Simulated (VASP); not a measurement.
# Ga12As11 (a cell with a defect) in VASP: further runs

One crystal, Ga12As11 (a cell with a defect), is run at these levels: PBEsol; tasks: single point, relaxation of the atoms.

Program: VASP 6.6.1. These are calculated values, not measurements. Logs are shortened: lines on timing, memory, paths and dates and some standing lists are left out, and cuts for length are marked.

## 1. The structure

The cell holds a defect, 23 atoms: a = 11.993 Å, b = 7.996 Å, c = 7.996 Å, α = 60.00°, β = 60.00°, γ = 60.00°.

## 2. Single point, PBEsol, collinear spin, ferromagnetic start

File INCAR:

```
PREC = Accurate ; ENCUT = 350
EDIFF = 1E-5 ; ISMEAR = 0
SIGMA = 0.03 ; LREAL = Auto
LASPH = True ; NELM = 120
ALGO = Normal ; ISIF = 2
LWAVE = False ; LCHARG = False
ISPIN = 2 ; MAGMOM = 0.5 0.5 0.5 0 0.5 0 0 0 0 0 0 0 0 0 0 0 0 0 0 0 0 0 0
LORBIT = 11 ; NUPDOWN = 2
GGA = PS ; NELECT = 210.0
```

File KPOINTS:

```
Automatic mesh
0
Gamma
  2 2 2
```

File POSCAR:

```
Ga12As11
1.0
    0.0000000000      8.4805500000      8.4805500000
    5.6537000000      0.0000000000      5.6537000000
    5.6537000000      5.6537000000      0.0000000000
Ga As
12 11
Direct
    0.0000000000      0.0000000000      0.0000000000
    0.0000000000      0.0000000000      0.5000000000
    0.0000000000      0.5000000000      0.0000000000
    0.0000000000      0.5000000000      0.5000000000
    0.3333330000      0.0000000000      0.0000000000
    0.3333330000      0.0000000000      0.5000000000
    0.3333330000      0.5000000000      0.0000000000
    0.3333330000      0.5000000000      0.5000000000
    0.6666670000      0.0000000000      0.0000000000
    0.6666670000      0.0000000000      0.5000000000
    0.6666670000      0.5000000000      0.0000000000
    0.6666670000      0.5000000000      0.5000000000
    0.0833333333      0.1250000000      0.6250000000
    0.0833333333      0.6250000000      0.1250000000
    0.0833333333      0.6250000000      0.6250000000
    0.4166663333      0.1250000000      0.1250000000
    0.4166663333      0.1250000000      0.6250000000
    0.4166663333      0.6250000000      0.1250000000
    0.4166663333      0.6250000000      0.6250000000
    0.7500003333      0.1250000000      0.1250000000
    0.7500003333      0.1250000000      0.6250000000
    0.7500003333      0.6250000000      0.1250000000
    0.7500003333      0.6250000000      0.6250000000
```

Potentials or basis: VASP PAW PBE potentials, release 64 (Ga_d, As).

The run is started by

```sh
$ cat potpaw_PBE.64/Ga_d/POTCAR potpaw_PBE.64/As/POTCAR > POTCAR
$ mpirun -np 1 vasp_std > vasp.out
```

OUTCAR:

```text
PREC = Accurate
   ENCUT = 350
   EDIFF = 1E-5
   ISMEAR = 0
   LREAL = Auto
   LASPH = True
   NELM = 120
   ISIF = 2
   ISPIN = 2
   LORBIT = 11
   NUPDOWN = 2
   GGA = PS
   NELECT = 210.0

 ion  position               nearest neighbor table
   1  0.000  0.000  0.000-  20 2.45  14 2.45  13 2.45
   2  0.000  0.000  0.500-  21 2.45  13 2.45  15 2.45
   3  0.000  0.500  0.000-  22 2.45  14 2.45  15 2.45
   4  0.000  0.500  0.500-  23 2.45  15 2.45  13 2.45  14 2.45
   5  0.333  0.000  0.000-  16 2.45  17 2.45  18 2.45
   6  0.333  0.000  0.500-  13 2.45  17 2.45  16 2.45  19 2.45
   7  0.333  0.500  0.000-  14 2.45  18 2.45  16 2.45  19 2.45
   8  0.333  0.500  0.500-  15 2.45  19 2.45  18 2.45  17 2.45
   9  0.667  0.000  0.000-  20 2.45  21 2.45  22 2.45  16 2.45
  10  0.667  0.000  0.500-  21 2.45  20 2.45  23 2.45  17 2.45
  11  0.667  0.500  0.000-  22 2.45  20 2.45  23 2.45  18 2.45
[... 10 lines left out ...]
  22  0.750  0.625  0.125-   3 2.45  11 2.45   9 2.45  12 2.45
  23  0.750  0.625  0.625-   4 2.45  12 2.45  11 2.45  10 2.45

  LATTYP: Found a face centered orthorhombic cell.
 ALAT       =     7.9955392176
 B/A-ratio  =     1.7320508076
 C/A-ratio  =     2.4494897428

  Lattice vectors:

 A1 = (   0.0000000000,   8.4805500000,   8.4805500000)
 A2 = (  -5.6537000000,   2.8268500000,   8.4805500000)
 A3 = (   5.6537000000,   0.0000000000,   5.6537000000)

Analysis of symmetry for initial positions (statically):
=====================================================================
 Subroutine PRICEL returns:
 Original cell was already a primitive cell.

 Routine SETGRP: Setting up the symmetry group for a
 face centered orthorhombic supercell.

 Subroutine GETGRP returns: Found  2 space group operations
 (whereof  2 operations were pure point group operations)
 out of a pool of  8 trial point group operations.

The static configuration has the point symmetry C_1h.

Analysis of symmetry for dynamics (positions and initial velocities):
=====================================================================
 Subroutine PRICEL returns:
 Original cell was already a primitive cell.

 Routine SETGRP: Setting up the symmetry group for a
 face centered orthorhombic supercell.

 Subroutine GETGRP returns: Found  2 space group operations
 (whereof  2 operations were pure point group operations)
 out of a pool of  8 trial point group operations.

The dynamic configuration has the point symmetry C_1h.

Analysis of structural, dynamic, and magnetic symmetry:
=====================================================================
 Subroutine PRICEL returns:
 Original cell was already a primitive cell.

 Routine SETGRP: Setting up the symmetry group for a
 face centered orthorhombic supercell.

 Subroutine GETGRP returns: Found  2 space group operations
 (whereof  2 operations were pure point group operations)
 out of a pool of  8 trial point group operations.

The overall configuration has the point symmetry C_1h.

 Subroutine INISYM returns: Found  2 space group operations
 (whereof  2 operations are pure point group operations),
 and found     1 'primitive' translations

----------------------------------------------------------------------------------------

                                     Primitive cell

  volume of cell :     542.1501

  direct lattice vectors                    reciprocal lattice vectors
     0.000000000  8.480550000  8.480550000    -0.058958440  0.058958440  0.058958440
     5.653700000  0.000000000  5.653700000     0.088437660 -0.088437660  0.088437660
     5.653700000  5.653700000  0.000000000     0.088437660  0.088437660 -0.088437660

  length of vectors
    11.993308826  7.995539218  7.995539218     0.102119014  0.153178521  0.153178521

  position of ions in fractional coordinates (direct lattice)
     0.000000000  0.000000000  0.000000000
     0.000000000  0.000000000  0.500000000
     0.000000000  0.500000000  0.000000000
     0.000000000  0.500000000  0.500000000
     0.333333000  0.000000000  0.000000000
[... 57 lines left out ...]

 val. band max:        4.1010319014   @ k =   0.0000   0.0000   0.0000
 cond. band min:       3.1140244607   @ k =   0.5000   0.0000   0.0000
 fundamental gap:     -0.9870074407
 Fermi energy:         4.1664127869

 spin component 1

 k-point     1 :       0.0000    0.0000    0.0000
  band No.  band energies     occupation
      1     -11.4803      1.00000
      2     -11.4646      1.00000
      3     -11.4585      1.00000
      4     -11.4508      1.00000
      5     -11.4335      1.00000
      6     -11.4127      1.00000
[... 109 lines left out ...]
    116       5.3758      0.00000
    117       5.4902      0.00000
[... 598 lines left out ...]
    116       6.4902      0.00000
    117       6.5537      0.00000
 Fermi energy:         3.0771418009

 spin component 2

 k-point     1 :       0.0000    0.0000    0.0000
  band No.  band energies     occupation
      1     -11.4625      1.00000
      2     -11.4505      1.00000
      3     -11.4430      1.00000
      4     -11.4319      1.00000
      5     -11.4143      1.00000
      6     -11.3936      1.00000
[... 109 lines left out ...]
    116       5.4718      0.00000
    117       5.6561      0.00000
[... 598 lines left out ...]
    116       6.6064      0.00000
    117       6.6485      0.00000
 [bands above 117 left out]

------------------------ aborting loop because EDIFF is reached ----------------------------------------

  FORCE on cell =-STRESS in cart. coord.  units (eV):
  Direction    XX          YY          ZZ          XY          YZ          ZX
  --------------------------------------------------------------------------------------
  -------------------------------------------------------------------------------------
  Total       -7.9276880     -7.3862758     -7.3862758      0.9486742     -0.7349809      0.9486736
  in kB      -23.4281285    -21.8281317    -21.8281317      2.8035489     -2.1720365      2.8035473
  external PRESSURE =     -22.3614640 kB  Pullay stress =       0.0000000 kB

 VOLUME and BASIS-vectors are now :
 -----------------------------------------------------------------------------
  energy-cutoff  :      350.00
  volume of cell :      542.15
      direct lattice vectors                 reciprocal lattice vectors
     0.000000000  8.480550000  8.480550000    -0.058958440  0.058958440  0.058958440
     5.653700000  0.000000000  5.653700000     0.088437660 -0.088437660  0.088437660
     5.653700000  5.653700000  0.000000000     0.088437660  0.088437660 -0.088437660

 POSITION                                       TOTAL-FORCE (eV/Angst)
 -----------------------------------------------------------------------------------
      0.00000      0.00000      0.00000        -0.083608      0.094861      0.094861
      2.82685      2.82685      0.00000        -0.037433      0.053527      0.012450
      2.82685      0.00000      2.82685        -0.037433      0.012450      0.053527
      5.65370      2.82685      2.82685         0.026801     -0.014068     -0.014068
      0.00000      2.82685      2.82685         0.018876     -0.080330     -0.080330
      2.82685      5.65370      2.82685         0.040646      0.009074     -0.079523
[... 15 lines left out ...]
      4.24027      7.06713      9.89398        -0.106249      0.111434     -0.121578
      7.06712      9.89398      9.89398        -0.024878      0.040733      0.040733
 -----------------------------------------------------------------------------------
    total drift:                                0.005328      0.005069      0.005065

  FREE ENERGIE OF THE ION-ELECTRON SYSTEM (eV)
  ---------------------------------------------------
  free  energy   TOTEN  =      -103.0987948176 eV

  energy  without entropy=     -103.0979040876  energy(sigma->0) =     -103.09834945

 total charge

# of ion       s       p       d       tot
------------------------------------------
    1        0.941   0.661   9.969  11.570
    2        0.942   0.660   9.970  11.571
    3        0.942   0.660   9.970  11.571
    4        0.875   0.797   9.991  11.663
    5        0.928   0.665   9.970  11.563
    6        0.877   0.794   9.990  11.662
[... 15 lines left out ...]
   22        1.214   1.571   0.031   2.815
   23        1.211   1.578   0.030   2.820
--------------------------------------------------
tot         24.156  26.241 120.141 170.538

 magnetization (x)

# of ion       s       p       d       tot
------------------------------------------
    1        0.040   0.064   0.001   0.105
    2        0.040   0.068   0.001   0.109
    3        0.040   0.068   0.001   0.109
    4        0.005   0.004   0.001   0.010
    5        0.029   0.056   0.003   0.088
    6        0.005   0.012   0.004   0.021
[... 15 lines left out ...]
   22        0.006   0.043   0.001   0.050
   23        0.007   0.036   0.000   0.044
--------------------------------------------------
tot          0.279   0.704   0.054   1.037
```

It took 12 min on 1 thread of Intel Xeon Platinum 8488C (Sapphire Rapids), shared host; peak memory 0.76 GiB.

What came out:

| Property | Result |
| --- | --- |
| Free energy | -103.0988 eV |
| Largest force | 0.284 eV/Å |
| Net moment | 2.00 μB per cell |
| Site moments | Ga +0.10, +0.11, +0.01, +0.09, +0.02, +0.03; As +0.03, +0.02, +0.07, +0.04, +0.05 μB |
| Valence electrons inside the program's atomic spheres | Ga 11.57, 11.66, 11.56; As 2.81, 2.82 |

Forces in eV/Å, atoms in the order of the input:
```
Ga  -0.084  0.095  0.095
Ga  -0.037  0.054  0.012
Ga  -0.037  0.012  0.054
Ga   0.027 -0.014 -0.014
Ga   0.019 -0.080 -0.080
Ga   0.041  0.009 -0.080
Ga   0.041 -0.080  0.009
Ga   0.072 -0.058 -0.058
Ga  -0.178  0.085  0.085
Ga   0.023  0.096 -0.083
Ga   0.023 -0.083  0.096
Ga   0.110 -0.069 -0.069
As   0.023 -0.024  0.176
As   0.023  0.176 -0.024
As  -0.179  0.009  0.009
As   0.181 -0.155 -0.155
As   0.064 -0.086 -0.048
As   0.064 -0.048 -0.086
As  -0.073  0.085  0.085
As   0.118  0.044  0.044
As  -0.106 -0.122  0.111
As  -0.106  0.111 -0.122
As  -0.025  0.041  0.041
```

Caveat: the k mesh is coarse (spacing up to 0.48 Å⁻¹), so the values aren't converged; the cell is charged against a uniform background, so pressure and absolute levels hang on convention; the cutoff is under 1.25 times the usual one of these potentials, so pressure, stress and relaxed cells hold a basis-set (Pulay) error; the PAW data sets were made with another functional, which shifts forces and pressure a little; the total moment is fixed, so each spin has its own Fermi level.

[end of part 1 of 2]
